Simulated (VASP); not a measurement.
# TiGeSb (P4/nmm) in VASP: a series of runs, part 3 of 3

VASP 6.6.1.

**4. Single point, PBEsol**

This run uses another cell than the first one, of 19.51 Å³/atom, 1.083 times its volume.

INCAR

```
PREC = Accurate ; ENCUT = 520
EDIFF = 1E-6 ; ISMEAR = -1
SIGMA = 0.1 ; LREAL = False
LASPH = True ; NELM = 60
ALGO = Normal ; ISIF = 2
LWAVE = False ; LCHARG = False
GGA = PS ; NBANDS = 40
```

KPOINTS

```
regular mesh
0
Gamma
  6 6 3
```

POSCAR

```
TiGeSb
1.0
    3.7509187448      0.0000000000      0.0000000000
    0.0000000000      3.7509187448      0.0000000000
    0.0000000000      0.0000000000      8.3217873952
Ti Ge Sb
2 2 2
Direct
    0.5000000000      0.0000000000      0.2487500000
    0.0000000000      0.5000000000      0.7512500000
    0.0000000000      0.0000000000      0.0000000000
    0.5000000000      0.5000000000      0.0000000000
    0.5000000000      0.0000000000      0.6155600000
    0.0000000000      0.5000000000      0.3844400000
```

Potentials or basis: VASP PAW PBE potentials, release 64 (Ti_sv, Ge_d, Sb).

On the command line:

```sh
$ cat potpaw_PBE.64/Ti_sv/POTCAR potpaw_PBE.64/Ge_d/POTCAR potpaw_PBE.64/Sb/POTCAR > POTCAR
$ mpirun -np 1 vasp_std > vasp.out
```

OUTCAR:

```text
PREC = Accurate
   ENCUT = 520
   EDIFF = 1E-6
   ISMEAR = -1
   LREAL = False
   LASPH = True
   NELM = 60
   ISIF = 2
   GGA = PS

 ion  position               nearest neighbor table
   1  0.500  0.000  0.249-   3 2.79   4 2.79   4 2.79   3 2.79   6 2.88   6 2.88   6 2.88   6 2.88
                             5 3.05
   2  0.000  0.500  0.751-   3 2.79   4 2.79   3 2.79   4 2.79   5 2.88   5 2.88   5 2.88   5 2.88
                             6 3.05
   3  0.000  0.000  0.000-   4 2.65   4 2.65   4 2.65   4 2.65   2 2.79   1 2.79   1 2.79   2 2.79

   4  0.500  0.500  0.000-   3 2.65   3 2.65   3 2.65   3 2.65   2 2.79   2 2.79   1 2.79   1 2.79

   5  0.500  0.000  0.616-   2 2.88   2 2.88   2 2.88   2 2.88   1 3.05   6 3.28   6 3.28   6 3.28
                             6 3.28
   6  0.000  0.500  0.384-   1 2.88   1 2.88   1 2.88   1 2.88   2 3.05   5 3.28   5 3.28   5 3.28
                             5 3.28

  LATTYP: Found a simple tetragonal cell.
 ALAT       =     3.7509187448
 C/A-ratio  =     2.2185997515

  Lattice vectors:

 A1 = (   3.7509187448,   0.0000000000,   0.0000000000)
 A2 = (   0.0000000000,   3.7509187448,   0.0000000000)
 A3 = (   0.0000000000,   0.0000000000,   8.3217873952)

Analysis of symmetry for initial positions (statically):
=====================================================================
 Subroutine PRICEL returns:
 Original cell was already a primitive cell.

 Routine SETGRP: Setting up the symmetry group for a
 simple tetragonal supercell.

 Subroutine GETGRP returns: Found 16 space group operations
 (whereof  8 operations were pure point group operations)
 out of a pool of 16 trial point group operations.

The static configuration has the point symmetry D_2d.
 The point group associated with its full space group is D_4h.

Analysis of symmetry for dynamics (positions and initial velocities):
=====================================================================
 Subroutine PRICEL returns:
 Original cell was already a primitive cell.

 Routine SETGRP: Setting up the symmetry group for a
[... 133 lines left out ...]
  Thomas-Fermi vector in A             =   2.454000
   LORBIT       =      0    0 simple, 1 ext, 2 COOP (PROOUT), +10 PAW based schemes
   GGA     = PS    functional components
   LHFCALC =     F    Hartree Fock is set to
   AEXX    =    0.0000 exact exchange contribution
   IVDW    =     0    specifies the selected vdW correction
   LEPSILON=     F    determine dielectric tensor
   LRPA    =     F    only Hartree local field effects (RPA)
 non-spin polarized calculation
  energy-cutoff  :      520.00
  volume of cell :      117.08
 maximum number of plane-waves:      3176
 NGX is ok and might be reduce to    28
   NGX = 13   NGY = 13   NGZ = 31

 number of electron      61.9999989 magnetization

 Free energy of the ion-electron system (eV)
  ---------------------------------------------------
  ext. energy  EPLUGINS =         0.00000000
  ---------------------------------------------------
  free energy    TOTEN  =       -38.66611404 eV

  energy without entropy =      -38.57591326  energy(sigma->0) =      -38.62101365

 E-fermi :   8.3633     XC(G=0): -11.3501

 val. band max:        8.3569030313   @ k =   0.1667   0.1667   0.0000
 cond. band min:       8.4850450111   @ k =   0.1667   0.0000   0.0000
 fundamental gap:      0.1281419798
 Fermi energy:         8.3632720847

 k-point     1 :       0.0000    0.0000    0.0000
  band No.  band energies     occupation
      1     -48.3049      2.00000
      2     -48.3047      2.00000
      3     -24.6799      2.00000
      4     -24.6799      2.00000
      5     -24.6796      2.00000
      6     -24.6796      2.00000
[... 849 lines left out ...]
     39      11.1365      0.00000
     40      11.1365      0.00000

------------------------ aborting loop because EDIFF is reached ----------------------------------------

  FORCE on cell =-STRESS in cart. coord.  units (eV):
  Direction    XX          YY          ZZ          XY          YZ          ZX
  --------------------------------------------------------------------------------------
  -------------------------------------------------------------------------------------
  Total       -4.3623783     -4.3623783     -4.3653155      0.0000000      0.0000000     -0.0000000
  in kB      -59.6955534    -59.6955534    -59.7357456      0.0000000      0.0000000     -0.0000000
  external PRESSURE =     -59.7089508 kB  Pullay stress =       0.0000000 kB

 VOLUME and BASIS-vectors are now :
 -----------------------------------------------------------------------------
  energy-cutoff  :      520.00
  volume of cell :      117.08
      direct lattice vectors                 reciprocal lattice vectors
     3.750918745  0.000000000  0.000000000     0.266601350  0.000000000  0.000000000
     0.000000000  3.750918745  0.000000000     0.000000000  0.266601350  0.000000000
     0.000000000  0.000000000  8.321787395     0.000000000  0.000000000  0.120166492

 POSITION                                       TOTAL-FORCE (eV/Angst)
 -----------------------------------------------------------------------------------
      1.87546      0.00000      2.07004        -0.000000     -0.000000     -0.140141
      0.00000      1.87546      6.25174         0.000000     -0.000000      0.140141
      0.00000      0.00000      0.00000        -0.000000     -0.000000      0.000000
      1.87546      1.87546      0.00000        -0.000000      0.000000      0.000000
      1.87546      0.00000      5.12256        -0.000000     -0.000000      0.081961
      0.00000      1.87546      3.19923        -0.000000      0.000000     -0.081961
 -----------------------------------------------------------------------------------
    total drift:                                0.000000      0.000000      0.000000

  FREE ENERGIE OF THE ION-ELECTRON SYSTEM (eV)
  ---------------------------------------------------
  free  energy   TOTEN  =       -38.6661140382 eV

  energy  without entropy=      -38.5759132644  energy(sigma->0) =      -38.62101365
```

Wall time 79 s (1 thread of Intel Xeon Platinum 8259CL at 2.50GHz (Skylake/Cascade Lake), shared host); peak memory 0.26 GiB.

What came out:

```yaml
Free_energy: -38.6661 eV
Pressure: -6.0 GPa
Largest_force: 0.140 eV/Å
Band_gap_on_the_k_mesh: zero (band 31 reaches 9.10 eV, above the bottom of band 32 at 6.95 eV)
```

Forces in eV/Å, atoms in the order of the input:
```
Ti   0.000  0.000 -0.140
Ti   0.000  0.000  0.140
Ge   0.000  0.000  0.000
Ge   0.000  0.000  0.000
Sb   0.000  0.000  0.082
Sb   0.000  0.000 -0.082
```

Levels at points of the mesh, in eV from the Fermi level:
```tsv
k point	band 29	band 30	band 31	band 32	band 33	band 34
(0.00, 0.00, 0.00)	-1.03	0.27	0.47	0.47	0.65	1.14
(0.50, 0.00, 0.00)	-0.96	-0.96	-0.07	-0.07	1.59	1.59
(0.50, 0.50, 0.00)	-2.10	-2.10	-1.24	-1.24	1.79	1.79
```

Caveat: the PAW data sets were made with another functional, which shifts forces and pressure a little; spin-orbit coupling is left out, which moves the levels of the heavy elements.

**5. Single point, PBEsol**

This run uses another cell than the first one, of 20.26 Å³/atom, 1.125 times its volume.

INCAR

```
SYSTEM = TiGeSb
PREC = Accurate ; ENCUT = 520
EDIFF = 1E-7 ; ISMEAR = -1
SIGMA = 0.1 ; LREAL = .False.
LASPH = .True. ; NELM = 60
ALGO = Normal ; ISIF = 2
LWAVE = .False. ; LCHARG = .True.
GGA = PS ; LELF = .True.
LVHAR = .True. ; NBANDS = 40
```

KPOINTS

```
regular mesh
0
Gamma
  6 6 3
  0 0 0
```

Changes to POSCAR since step 4:

```diff
@@ -2,5 +2,5 @@
 1.0
-    3.7509187448      0.0000000000      0.0000000000
-    0.0000000000      3.7509187448      0.0000000000
-    0.0000000000      0.0000000000      8.3217873952
+    3.7984037699      0.0000000000      0.0000000000
+    0.0000000000      3.7984037699      0.0000000000
+    0.0000000000      0.0000000000      8.4271376599
 Ti Ge Sb
```

On the command line:

```sh
$ cat potpaw_PBE.64/Ti_sv/POTCAR potpaw_PBE.64/Ge_d/POTCAR potpaw_PBE.64/Sb/POTCAR > POTCAR
$ mpirun -np 1 vasp_std > vasp.out
```

Wall time 96 s (1 thread of Intel Xeon Platinum 8259CL at 2.50GHz (Skylake/Cascade Lake), shared host); peak memory 0.27 GiB.

Results (log left out):

```yaml
Free_energy: -38.4589 eV
Pressure: -8.8 GPa
Largest_force: 0.146 eV/Å
Band_gap_on_the_k_mesh: zero (band 31 reaches 8.59 eV, above the bottom of band 32 at 6.57 eV)
```

Forces on the atoms (eV/Å):
```
Ti   0.000  0.000 -0.146
Ti   0.000  0.000  0.146
Ge   0.000  0.000  0.000
Ge   0.000  0.000  0.000
Sb   0.000  0.000  0.104
Sb   0.000  0.000 -0.104
```

Levels at points of the mesh, in eV from the Fermi level:
```tsv
k point	band 29	band 30	band 31	band 32	band 33	band 34
(0.00, 0.00, 0.00)	-0.96	0.29	0.45	0.45	0.57	1.08
(0.50, 0.00, 0.00)	-0.92	-0.92	-0.06	-0.06	1.49	1.49
(0.50, 0.50, 0.00)	-2.04	-2.04	-1.18	-1.18	1.70	1.70
```

Caveat: the PAW data sets were made with another functional, which shifts forces and pressure a little; spin-orbit coupling is left out, which moves the levels of the heavy elements.

**6. Single point, PBEsol**

This run uses another cell than the first one, of 21.01 Å³/atom, 1.167 times its volume.

INCAR

```
SYSTEM = TiGeSb
ALGO = Normal
EDIFF = 1E-7
ENCUT = 520
GGA = PS
ISIF = 2
ISMEAR = -1
LASPH = .TRUE.
LCHARG = .FALSE.
LREAL = .FALSE.
LWAVE = .FALSE.
NBANDS = 40
NELM = 60
PREC = Accurate
SIGMA = 0.1
```

KPOINTS

```
k-points
0
G
  6 6 3
  0 0 0
```

Changes to POSCAR since step 5:

```diff
@@ -2,5 +2,5 @@
 1.0
-    3.7984037699      0.0000000000      0.0000000000
-    0.0000000000      3.7984037699      0.0000000000
-    0.0000000000      0.0000000000      8.4271376599
+    3.8447303328      0.0000000000      0.0000000000
+    0.0000000000      3.8447303328      0.0000000000
+    0.0000000000      0.0000000000      8.5299177609
 Ti Ge Sb
```

Potentials or basis: VASP PAW PBE potentials, release 64 (Ti_sv, Ge_d, Sb).

On the command line:

```sh
$ cat potpaw_PBE.64/Ti_sv/POTCAR potpaw_PBE.64/Ge_d/POTCAR potpaw_PBE.64/Sb/POTCAR > POTCAR
$ mpirun -np 1 vasp_std > vasp.out
```

Run time: 1.9 min. Hardware: 1 thread of Intel Xeon Platinum 8259CL at 2.50GHz (Skylake/Cascade Lake), shared host; peak memory 0.28 GiB.

Results (log left out):

```
Free energy            : -38.1804 eV
Pressure               : -11.0 GPa
Largest force          : 0.148 eV/Å
Band gap on the k mesh : zero (band 31 reaches 8.13 eV, above the bottom of band 32 at 6.21 eV)
```

Forces in eV/Å, atoms in the order of the input:
```
Ti   0.000  0.000 -0.148
Ti   0.000  0.000  0.148
Ge   0.000  0.000  0.000
Ge   0.000  0.000  0.000
Sb   0.000  0.000  0.126
Sb   0.000  0.000 -0.126
```

Levels at points of the mesh, in eV from the Fermi level:
```csv
k point,band 28,band 29,band 30,band 31,band 32,band 33,band 34,band 35
"(0.00, 0.00, 0.00)",-1.25,-0.89,0.30,0.43,0.43,0.50,1.03,1.07
"(0.50, 0.00, 0.00)",-0.91,-0.89,-0.89,-0.05,-0.05,1.40,1.40,1.76
"(0.50, 0.50, 0.00)",-2.07,-1.98,-1.98,-1.12,-1.12,1.61,1.61,1.80
```

Caveat: the PAW data sets were made with another functional, which shifts forces and pressure a little; spin-orbit coupling is left out, which moves the levels of the heavy elements.

**7. Summary**

| cell | gap on the mesh (eV) | pressure (GPa) | largest force (eV/Å) |
| --- | --- | --- | --- |
| a = 3.652, b = 3.652, c = 8.103 Å, 6 atoms | none | 2.1 | 0.12 |
| a = 3.702, b = 3.702, c = 8.214 Å, 6 atoms | none | -2.4 | 0.13 |
| a = 3.751, b = 3.751, c = 8.322 Å, 6 atoms | none | -6.0 | 0.14 |
| a = 3.798, b = 3.798, c = 8.427 Å, 6 atoms | none | -8.8 | 0.15 |
| a = 3.845, b = 3.845, c = 8.530 Å, 6 atoms | none | -11.0 | 0.15 |

Alike in all rows: task single point; level PBEsol; potentials or basis VASP PAW PBE potentials, release 64 (Ti_sv, Ge_d, Sb); no spin polarisation; k mesh 6 × 6 × 3; cutoff (eV) 520; smearing fermi-dirac 0.1 eV.

Caveats: the PAW data sets were made with another functional, which shifts forces and pressure a little; spin-orbit coupling is left out, which moves the levels of the heavy elements.

Absolute energies hang on the potentials; compare differences alone.
